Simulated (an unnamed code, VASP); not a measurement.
## AlAs: VASP beside the unnamed code

Aim: how closely do two programs agree when they are given the same cell, functional and k mesh? The cell is taken from a series of VASP runs on this material, whose earlier steps may have relaxed, scaled or displaced it; both programs get it as it stands.

Method: plane waves, with VASP 6.6.1 beside it; relaxation of cell and atoms at PBEsol, in the unnamed code.

## 1. The starting structure

It takes space group F-43m (No. 216, cubic). The conventional cell has a = 5.681 Å, b = 5.681 Å, c = 5.681 Å, α = 90.00°, β = 90.00°, γ = 90.00°. Nearest to Al lie 4 As at 2.46 Å. Nearest to As lie 4 Al at 2.46 Å. Farther neighbours are not listed.

Structure file:

```cif
data_structure
_symmetry_space_group_name_H-M 'F-43m'
_symmetry_Int_Tables_number 216
_cell_length_a 5.6813
_cell_length_b 5.6813
_cell_length_c 5.6813
_cell_angle_alpha 90.000
_cell_angle_beta 90.000
_cell_angle_gamma 90.000
_cell_volume 183.38
loop_
_atom_site_label
_atom_site_type_symbol
_atom_site_symmetry_multiplicity
_atom_site_Wyckoff_symbol
_atom_site_fract_x
_atom_site_fract_y
_atom_site_fract_z
_atom_site_occupancy
Al1 Al 4 a 0.00000 0.00000 0.00000 1
As1 As 4 d 0.25000 0.25000 0.75000 1
```

## 2. The unnamed code: relaxation of cell and atoms, PBEsol

The unnamed code runs on its default PAW (the set named soft_2) files.

The relaxed volume is the usual yardstick between codes: its relative difference is about their pressure difference at one cell divided by the bulk modulus.

input.yaml

```yaml
crystal:
  lattice:
    - [0.0, 2.8406669268, 2.8406669268]
    - [2.8406669268, 0.0, 2.8406669268]
    - [2.8406669268, 2.8406669268, 0.0]
  atoms:
    - { symbol: Al, position: [0.0, 0.0, 0.0] }
    - { symbol: As, position: [0.25, 0.25, 0.25] }
hamiltonian:
  xc: pbesol
  pseudopotentials: { kind: paw }
kpoints:
  mp_grid: { grid: [10, 10, 10] }
scf:
  occupations: { method: gaussian, width: 0.05 }
relax:
  f_tol: 0.01
  max_steps: 60
  cell: { stress_tol: 0.05 }
output:
  forces: true
  stress: true
  write_density: true
  write_potential: true
  elf: true
  volumetric_format: npy
```

Started as:

```bash
> dft run input.yaml --threads 4 --pin off --max-ram 9216MiB --backend cpu --events-out ev --progress --plain --runs-dir out
```

Numbers of over 12 decimals in the logs are rounded to 6 here.

The program printed:

```text
Engine: dft, aarch64-unknown-linux-gnu
Pseudopotentials: kind: paw
Pseudopotential: Al, paw, valence charge 3, recommended cutoff 420 eV (normal), Al.paw
Pseudopotential: As, paw, valence charge 15, recommended cutoff 420 eV (normal), As.paw
Functional definition: PBEsol
  exchange = pbesol_x
  correlation = pbesol_c
Crystal: 2 atoms, lattice volume = 45.845 Å³
Basis set: ecut = 420 eV, 893 PW (Γ), exchange–correlation on 54×54×54 points (8 copies of the dense FFT grid, shifted against one another)
Bands: 13, of which v1, the nominal top of the filled ones, is band 9 counted from 1 (8 counted from 0)
Symmetry: 24 space group operations
Space group: F-43m (ITA 216), of the structure as read, at distance tolerance 3.6e-5 Å
k-points: 47 of 1000 (time reversal used)
Non-local potential: Al, projectors of the file, l = 0: 2, l = 1: 2, l = 2: 1
Non-local potential: As, projectors of the file, l = 0: 2, l = 1: 2, l = 2: 3, l = 3: 1
PAW form: soft (Blöchl's): semilocal exchange-correlation on the pseudo side does not see the compensation charge
PAW frozen core: Al, regenerated for the run's functional, and the local potential with it (the file was generated under x = pbe(κ = 0.804, μ = 0.219515), c = pbe(β = 0.066725))
PAW frozen core: As, regenerated for the run's functional, and the local potential with it (the file was generated under x = pbe(κ = 0.804, μ = 0.219515), c = pbe(β = 0.066725))
PAW one-centre angular grid: Al, 110 points (default); XC on 64 Gauss nodes
PAW one-centre angular grid: As, 590 points (default); XC on 64 Gauss nodes
Initial density: superposition of atomic densities (neutral atoms: chi_scale 0, normalization atom), corrected by the library's trained network
Initial wavefunctions: pseudopotential atomic-orbital guess
Functional: x = pbesol(κ = 0.804, μ = 0.123457), c = pbesol(β = 0.046)
SCF iter   1: F=—  HF=-5338.445421 eV  |F-HF|=—  |Δ(HF+E_count)|=         —  Δρ=2.79e-3  dr2=6.33e-3  ethr=1.77e-3  ⟨swp⟩=5.5  Hψ=3721  notcnv=0
preconditioner: auto → none  [insulator: Δε(μ)=1.309 eV  Ē_g=9.797 eV  σ=0.050 eV  W_gap=1.00  n_scr=14 (ndim 8)  ℏωp=15.5 eV  f_vac=0.006  D(μ)=0.00/eV (n_scr^D=0)  ε∞_Penn≈3.5]
SCF iter   2: F=—  HF=-5338.443509 eV  |F-HF|=—  |Δ(HF+E_count)|=   1.91e-3  Δρ=1.13e-3  dr2=5.96e-4  ethr=3.52e-5  ⟨swp⟩=2.7  Hψ=1338  notcnv=0
SCF iter   3: F=—  HF=-5338.443504 eV  |F-HF|=—  |Δ(HF+E_count)|=   5.64e-6  Δρ=3.61e-4  dr2=5.82e-5  ethr=3.31e-6  ⟨swp⟩=2.0  Hψ=804  notcnv=0
SCF iter   4: F=—  HF=-5338.443483 eV  |F-HF|=—  |Δ(HF+E_count)|=   2.11e-5  Δρ=8.37e-5  dr2=1.79e-6  ethr=3.23e-7  ⟨swp⟩=2.5  Hψ=921  notcnv=0
SCF iter   5: F=—  HF=-5338.443484 eV  |F-HF|=—  |Δ(HF+E_count)|=   8.52e-7  Δρ=1.08e-5  dr2=2.93e-8  ethr=9.92e-9  ⟨swp⟩=2.0  Hψ=1008  notcnv=0
SCF iter   6: F=-5338.443483 eV  HF=-5338.443483 eV  |F-HF|=6.16e-9  |Δ(HF+E_count)|=   9.60e-8  Δρ=3.26e-6  dr2=3.16e-9  ethr=1.63e-10  ⟨swp⟩=7.0  Hψ=3314  notcnv=0
SCF 1 converged in 6 iterations: F = -5338.443483 eV  dr2 = 3.16e-9
  greatest PAW one-centre occupation: 0.999 electrons in one spin orbital (limit 2), on the As atom at site 1 (counted from 0), in its partial waves of l = 2
relax step   1: F+E_penalty+E_count = -5338.44348349 eV  Δ(F+E_penalty+E_count) = +0.000e0 eV  max|allowed force component| = 1.000e-16 eV/Å  Δτ_max = 0.0000 Å  P = -0.251 GPa  Ω = 45.845 Å³  (6 SCF iters, dr2 threshold 1.00e-7 eV, accepted)
[...]
relax step   2: F+E_penalty+E_count = -5338.44363119 eV  Δ(F+E_penalty+E_count) = -1.477e-4 eV  max|allowed force component| = 3.744e-17 eV/Å  Δτ_max = 0.0000 Å  P = -0.029 GPa  Ω = 45.703 Å³  energy of the carried Pulay correction = +2.372e-5 eV  (3 SCF iters, dr2 threshold 1.58e-7 eV, accepted)
[...]
relax step   3: F+E_penalty+E_count = -5338.44360227 eV  Δ(F+E_penalty+E_count) = +2.892e-5 eV  max|allowed force component| = 3.354e-17 eV/Å  Δτ_max = 0.0000 Å  P = -0.030 GPa  Ω = 45.703 Å³  stress off target by 2.96e-2 GPa  SCF on the basis re-selected at this cell (its energy is not comparable with the rows above)  (5 SCF iters)
basis re-selected at this cell: Δ(F+E_penalty+E_count) = +2.892e-5 eV, ΔP = -0.000 GPa vs the last step (what re-selecting the basis moved, of the pressure what is left beyond the Pulay correction that the steps carried, after the strain that the cell walked since its last selection, with what the two solves' SCF thresholds leave and, on support functions, any second-order correction that the steps lacked; it is no m [...]
SCF converged after 5 iterations
Free energy (F): -5338.443602 eV
Harris-Foulkes:  -5338.443602 eV  (|F-HF|=5.46e-12)
Internal energy: -5338.443602 eV  (E = F + TS)
E sigma→0 (E₀):  -5338.443602 eV
Fermi energy:    6.859610 eV
--- Per-component energies (eV) ---
  E_band       = -269.913504
  E_kinetic    = 126.510998
  E_local      = -2121.962901  (includes V_loc(G=0)·N_el)
  E_nonlocal   = -657.653273
  E_hartree    = 1132.411757
  E_xc         = -117.922467
  E_vxc        = -108.258890  (∫ρ·V_xc dr)
  E_paw        = -2248.243793  (= ΣΔE_a)
  E_vpaw       = 226.627043  (= ΣTr[D̂ρ^β])
  E_aug_tail   = 0.000005  (compensation charges beyond the density's cutoff)
  E_ewald      = -1452.569496
  E_core_change = 0.985568  (= ΣΔE_core)
  E_smearing   = -0.000000  (= −TS)
  E_closure    = -0.000000  (closes the sum)
  Σ components = -5338.443602   (vs F -5338.443602, Δ=0.00e0)
--- Forces (eV/Å), atoms counted from 1 ---
  atom   1  Al     0.00000000    -0.00000000    -0.00000000
  atom   2  As    -0.00000000    -0.00000000     0.00000000
  max |Σ_I F_I| component: 6.25e-17 eV/Å
--- Stress (GPa, compression-positive) ---
       -0.029625       0.000000       0.000000
        0.000000      -0.029625       0.000000
        0.000000       0.000000      -0.029625
  P = ⅓ Tr σ = -0.0296 GPa (-0.296 kbar)
--- Band table (eV; the first three rows and the last of 47) ---
  k-point 0: bands = [... 5 lower, -5.6569, 6.1873, 6.1873, 6.1873, 8.0896, 10.4488, 10.4488, 10.4488]
  k-point 1: bands = [... 5 lower, -5.5593, 5.1383, 6.0808, 6.0808, 8.7534, 10.6322, 10.6390, 10.6390]
  k-point 2: bands = [... 5 lower, -5.2799, 3.5512, 5.8406, 5.8406, 8.8549, 10.9824, 10.9824, 11.7646]
  k-point 46: bands = [... 5 lower, -3.6857, 1.0869, 3.1052, 3.4157, 9.8468, 10.8807, 12.4789, 13.1396]
--- Relaxed structure (2 steps of the walk, 2 accepted, 1 SCFs on fresh bases) ---
  F+E_penalty+E_count = -5338.44360227 eV   max|allowed force component| = 3.354e-17 eV/Å   (the final SCF, on the basis selected at the relaxed cell)
  cell:  # Å, volume = 45.7033 Å³
    - [0, 2.837739, 2.837739]
    - [2.837739, 0, 2.837739]
    - [2.837739, 2.837739, 0]
  atoms:
    - { symbol: Al, position: [0, 0, 0] }
    - { symbol: As, position: [0.25, 0.25, 0.25] }
```

The job ended after 2.3 s (4 threads of Arm Neoverse V1, shared host; peak memory 0.36 GiB).

## 3. VASP: relaxation of cell and atoms, PBEsol

The same cell, functional, mesh and smearing now go to VASP, with its own data sets and cutoff.

Lines of VASP's logs that name or quote its potential files are left out.

INCAR

```
SYSTEM = AlAs
PREC = Accurate
ENCUT = 400
EDIFF = 1E-07
NELM = 100
ISMEAR = 0
SIGMA = 0.05
LREAL = .FALSE.
ALGO = Normal
GGA = PS
NBANDS = 10
LORBIT = 11
LWAVE = .FALSE.
LCHARG = .FALSE.
KPAR = 12
IBRION = 2
NSW = 50
ISIF = 3
EDIFFG = -0.003
```

POSCAR

```
AlAs
1.0
    0.0000000000      2.8406669268      2.8406669268
    2.8406669268      0.0000000000      2.8406669268
    2.8406669268      2.8406669268      0.0000000000
Al As
1 1
Direct
    0.0000000000      0.0000000000      0.0000000000
    0.2500000000      0.2500000000      0.2500000000
```

KPOINTS

```
Automatic mesh
0
Gamma
10 10 10
0 0 0
```

Potentials, in the order of the species: Al and As (PBE family, release 64).

Started as:

```bash
> mpirun -np 12 vasp_std
```

The program printed:

```text
[banner, memory and clock lines left out]
running   12 mpi-ranks, on    1 nodes
 distrk:  each k-point on    1 cores,   12 groups
 distr:  one band on    1 cores,    1 groups

 POSCAR found type information on POSCAR AlAs
 POSCAR found :  2 types and       2 ions
|                                                                             |
|           W    W    AA    RRRRR   N    N  II  N    N   GGGG   !!!           |
|           W    W   A  A   R    R  NN   N  II  NN   N  G    G  !!!           |
|           W    W  A    A  R    R  N N  N  II  N N  N  G       !!!           |
|           W WW W  AAAAAA  RRRRR   N  N N  II  N  N N  G  GGG   !            |
|           WW  WW  A    A  R   R   N   NN  II  N   NN  G    G                |
|           W    W  A    A  R    R  N    N  II  N    N   GGGG   !!!           |
|                                                                             |
|     For optimal performance we recommend to set                             |
|       NCORE = 2 up to number-of-cores-per-socket                            |
|     NCORE specifies how many cores store one orbital (NPAR=cpu/NCORE).      |
|     This setting can greatly improve the performance of VASP for DFT.       |
|     The default, NCORE=1 might be grossly inefficient on modern             |
|     multi-core architectures or massively parallel machines. Do your        |
|     Unfortunately you need to use the default for GW and RPA                |
|     calculations (for HF NCORE is supported but not extensively tested      |
|     yet).                                                                   |
|                                                                             |

|                                                                             |
|               ----> ADVICE to this user running VASP <----                  |
|                                                                             |
|     You enforced a specific xc type in the INCAR file but a different       |
|     [... a line on the potential file left out ...]
|     I HOPE YOU KNOW WHAT YOU ARE DOING!                                     |
|                                                                             |

 LDA part: xc-table for (Slater+PW92), standard interpolation
 POSCAR, INCAR and KPOINTS ok, starting setup
 FFT: planning ... GRIDC
 FFT: planning ... GRID_SOFT
 FFT: planning ... GRID
 WAVECAR not read
 entering main loop
       N       E                     dE             d eps       ncg     rms          rms(c)
DAV:   1     0.956845576345E+01    0.95685E+01   -0.26495E+03   964   0.482E+02
DAV:   2    -0.958895368125E+01   -0.19157E+02   -0.18290E+02  1200   0.790E+01
DAV:   3    -0.103256582313E+02   -0.73670E+00   -0.73569E+00  1190   0.165E+01
DAV:   4    -0.103301516301E+02   -0.44934E-02   -0.44931E-02  1096   0.153E+00
DAV:   5    -0.103302224248E+02   -0.70795E-04   -0.70794E-04  1172   0.187E-01    0.324E+00
DAV:   6    -0.101123184981E+02    0.21790E+00   -0.36581E-01   998   0.232E+00    0.185E+00
DAV:   7    -0.100664729148E+02    0.45846E-01   -0.17470E-01  1120   0.171E+00    0.652E-01
DAV:   8    -0.100646975289E+02    0.17754E-02   -0.11061E-02  1008   0.518E-01    0.935E-02
DAV:   9    -0.100647138352E+02   -0.16306E-04   -0.50231E-04  1048   0.128E-01    0.463E-02
DAV:  10    -0.100647626239E+02   -0.48789E-04   -0.60644E-05  1052   0.458E-02    0.599E-03
DAV:  11    -0.100647642566E+02   -0.16327E-05   -0.45432E-06  1134   0.110E-02    0.506E-03
DAV:  12    -0.100647641727E+02    0.83975E-07   -0.16858E-06  1026   0.573E-03    0.306E-03
DAV:  13    -0.100647641750E+02   -0.23006E-08   -0.14633E-07   580   0.188E-03
   1 F= -.10064764E+02 E0= -.10064764E+02  d E =-.100648E+02
 curvature:   0.00 expect dE= 0.000E+00 dE for cont linesearch  0.000E+00
 trial: gam= 0.00000 g(F)=  0.317E-47 g(S)=  0.261E-08 ort = 0.000E+00 (trialstep = 0.100E+01)
 search vector abs. value=  0.271E-08
 reached required accuracy - stopping structural energy minimisation
```

From OUTCAR (step 3):

```text
ion  position               nearest neighbor table
   1  0.000  0.000  0.000-   2 2.46   2 2.46   2 2.46   2 2.46
   2  0.250  0.250  0.250-   1 2.46   1 2.46   1 2.46   1 2.46

  LATTYP: Found a face centered cubic cell.
 ALAT       =     5.6813338536

 Subroutine GETGRP returns: Found 24 space group operations
 (whereof 24 operations were pure point group operations)

The static configuration has the point symmetry T_d .

 Found     47 irreducible k-points:

   k-points           NKPTS =     47   k-points in BZ     NKDIM =     47   number of bands    NBANDS=     10

   dimension x,y,z NGX =    28 NGY =   28 NGZ =   28
   dimension x,y,z NGXF=    56 NGYF=   56 NGZF=   56

   ENCUT  =  400.0 eV  29.40 Ry    5.42 a.u.   6.55  6.55  6.55*2*pi/ulx,y,z

   NELECT =       8.0000    total number of electrons

 k-points in reciprocal lattice and weights: Automatic mesh
   0.00000000  0.00000000  0.00000000       0.001
   0.10000000  0.00000000  0.00000000       0.008
   0.20000000  0.00000000  0.00000000       0.008
   0.30000000  0.00000000  0.00000000       0.008
   0.40000000  0.00000000  0.00000000       0.008
   0.50000000  0.00000000  0.00000000       0.004
   0.10000000  0.10000000  0.00000000       0.006
   0.20000000  0.10000000  0.00000000       0.024
   0.30000000  0.10000000  0.00000000       0.024
[...]
-0.30000000  0.40000000  0.20000000       0.024
  -0.30000000  0.50000000  0.20000000       0.012

 average (electrostatic) potential at core
       1 -76.0502       2 -49.5140

 E-fermi :   3.9521

 k-point     1 :       0.0000    0.0000    0.0000
  band No.  band energies     occupation
      1      -8.1172      2.00000
      2       3.7099      2.00000
      3       3.7099      2.00000
      4       3.7099      2.00000
      5       5.6047      0.00000
      6       7.9541      0.00000
      7       7.9541      0.00000
      8       7.9541      0.00000
      9      12.3615      0.00000
    ...

 k-point     2 :       0.1000    0.0000    0.0000
  band No.  band energies     occupation
      1      -8.0198      2.00000
      2       2.6602      2.00000
      3       3.6031      2.00000
      4       3.6031      2.00000
      5       6.2671      0.00000
      6       8.1390      0.00000
      7       8.1443      0.00000
      8       8.1443      0.00000
      9      12.2074      0.00000
    ...

 k-point     3 :       0.2000    0.0000    0.0000
  band No.  band energies     occupation
      1      -7.7407      2.00000
      2       1.0736      2.00000
      3       3.3625      2.00000
      4       3.3625      2.00000
      5       6.3654      0.00000
      6       8.4879      0.00000
      7       8.4879      0.00000
      8       9.2731      0.00000
      9      11.8230      0.00000
    ...

  Total        0.0001898      0.0001898      0.0001898     -0.0000000      0.0000000      0.0000000
  in kB        0.0066339      0.0066339      0.0066339     -0.0000000      0.0000000      0.0000000
  external PRESSURE =       0.0066339 kB  Pullay stress =       0.0000000 kB

  energy-cutoff  :      400.00
  volume of cell :       45.84
      direct lattice vectors                 reciprocal lattice vectors
     0.000000000  2.840666927  2.840666927    -0.176015004  0.176015004  0.176015004
     2.840666927  0.000000000  2.840666927     0.176015004 -0.176015004  0.176015004
     2.840666927  2.840666927  0.000000000     0.176015004  0.176015004 -0.176015004

 POSITION                                       TOTAL-FORCE (eV/Angst)
 -----------------------------------------------------------------------------------
      0.00000      0.00000      0.00000        -0.000000     -0.000000     -0.000000
      1.42033      1.42033      1.42033         0.000000      0.000000      0.000000
 -----------------------------------------------------------------------------------
    total drift:                                0.000000      0.000000      0.000000

  FREE ENERGIE OF THE ION-ELECTRON SYSTEM (eV)
  ---------------------------------------------------
  free  energy   TOTEN  =       -10.0647641750 eV

  energy  without entropy=      -10.0647641750  energy(sigma->0) =      -10.06476417

 reached required accuracy - stopping structural energy minimisation

 total charge
# of ion       s       p       d       tot
------------------------------------------
    1        0.403   0.364   0.000   0.767
    2        1.198   1.674   0.024   2.895
--------------------------------------------------
tot          1.600   2.038   0.024   3.663

[... 3 further parts left out ...]
```

CONTCAR:

```
AlAs
   1.00000000000000
     0.0000000000000000    2.8406669268000000    2.8406669268000000
     2.8406669268000000    0.0000000000000000    2.8406669268000000
     2.8406669268000000    2.8406669268000000    0.0000000000000000
  Al              As
     1     1
Direct
     0.0000000000000000    0.0000000000000000    0.0000000000000000
     0.2500000000000000    0.2500000000000000    0.2500000000000000
```

## 4. Differences

Known differences besides the potentials themselves: both relaxations stop at a tolerance, which leaves soft axes loose, and VASP keeps its plane-wave basis; the data sets hold 18 valence electrons in the unnamed code (default PAW (the set named soft_2) files) and 8 in VASP; the cutoff is 420 eV in the unnamed code and 400 eV in VASP; the unnamed code makes its cores anew for this functional, VASP keeps those of its PBE data sets; VASP leaves aspherical gradient terms in its spheres out (LASPH is not set), the unnamed code keeps them; the unnamed code adds a Pulay correction to the stress that steers its cell, VASP none. Total energies have different zeros and are not compared.

Compared:

```
                                         quantity  unnamed  VASP  difference
                                      volume (Å³)   45.70  45.84     -0.31 %
edge a after relaxation, in the typed setting (Å)   4.013  4.017     -0.10 %
```

The walks stopped with -0.03 GPa left in the unnamed code and 0.00 GPa in VASP; each walk ends within a tolerance, so the volume difference is uncertain by about these residues over the bulk modulus, most in soft cells.

## 5. Outcome

```json
{"difference in volume (relaxation of cell and atoms, PBEsol)": "-0.31 %"}
```

The difference in volume is -0.31 % (relaxation of cell and atoms, PBEsol), within the 1.2 % picked in this series as the mark of a large difference, as far as the stopping tolerances let one tell. How closely two codes agree says nothing of how well the functional describes the real material.

[Lines on the potential files, build, host, timing and source positions are cut from VASP's logs without a mark.]

[Logs are printed without paths, hosts, clocks, repeated set-up lines and the standing remarks that a program may print on its own settings, such as how far it seeks lower states.]

[Hosts, paths, dates, database ids (printed as entryN), source tags and the programs' standing remarks are cut or masked in the printed files.]
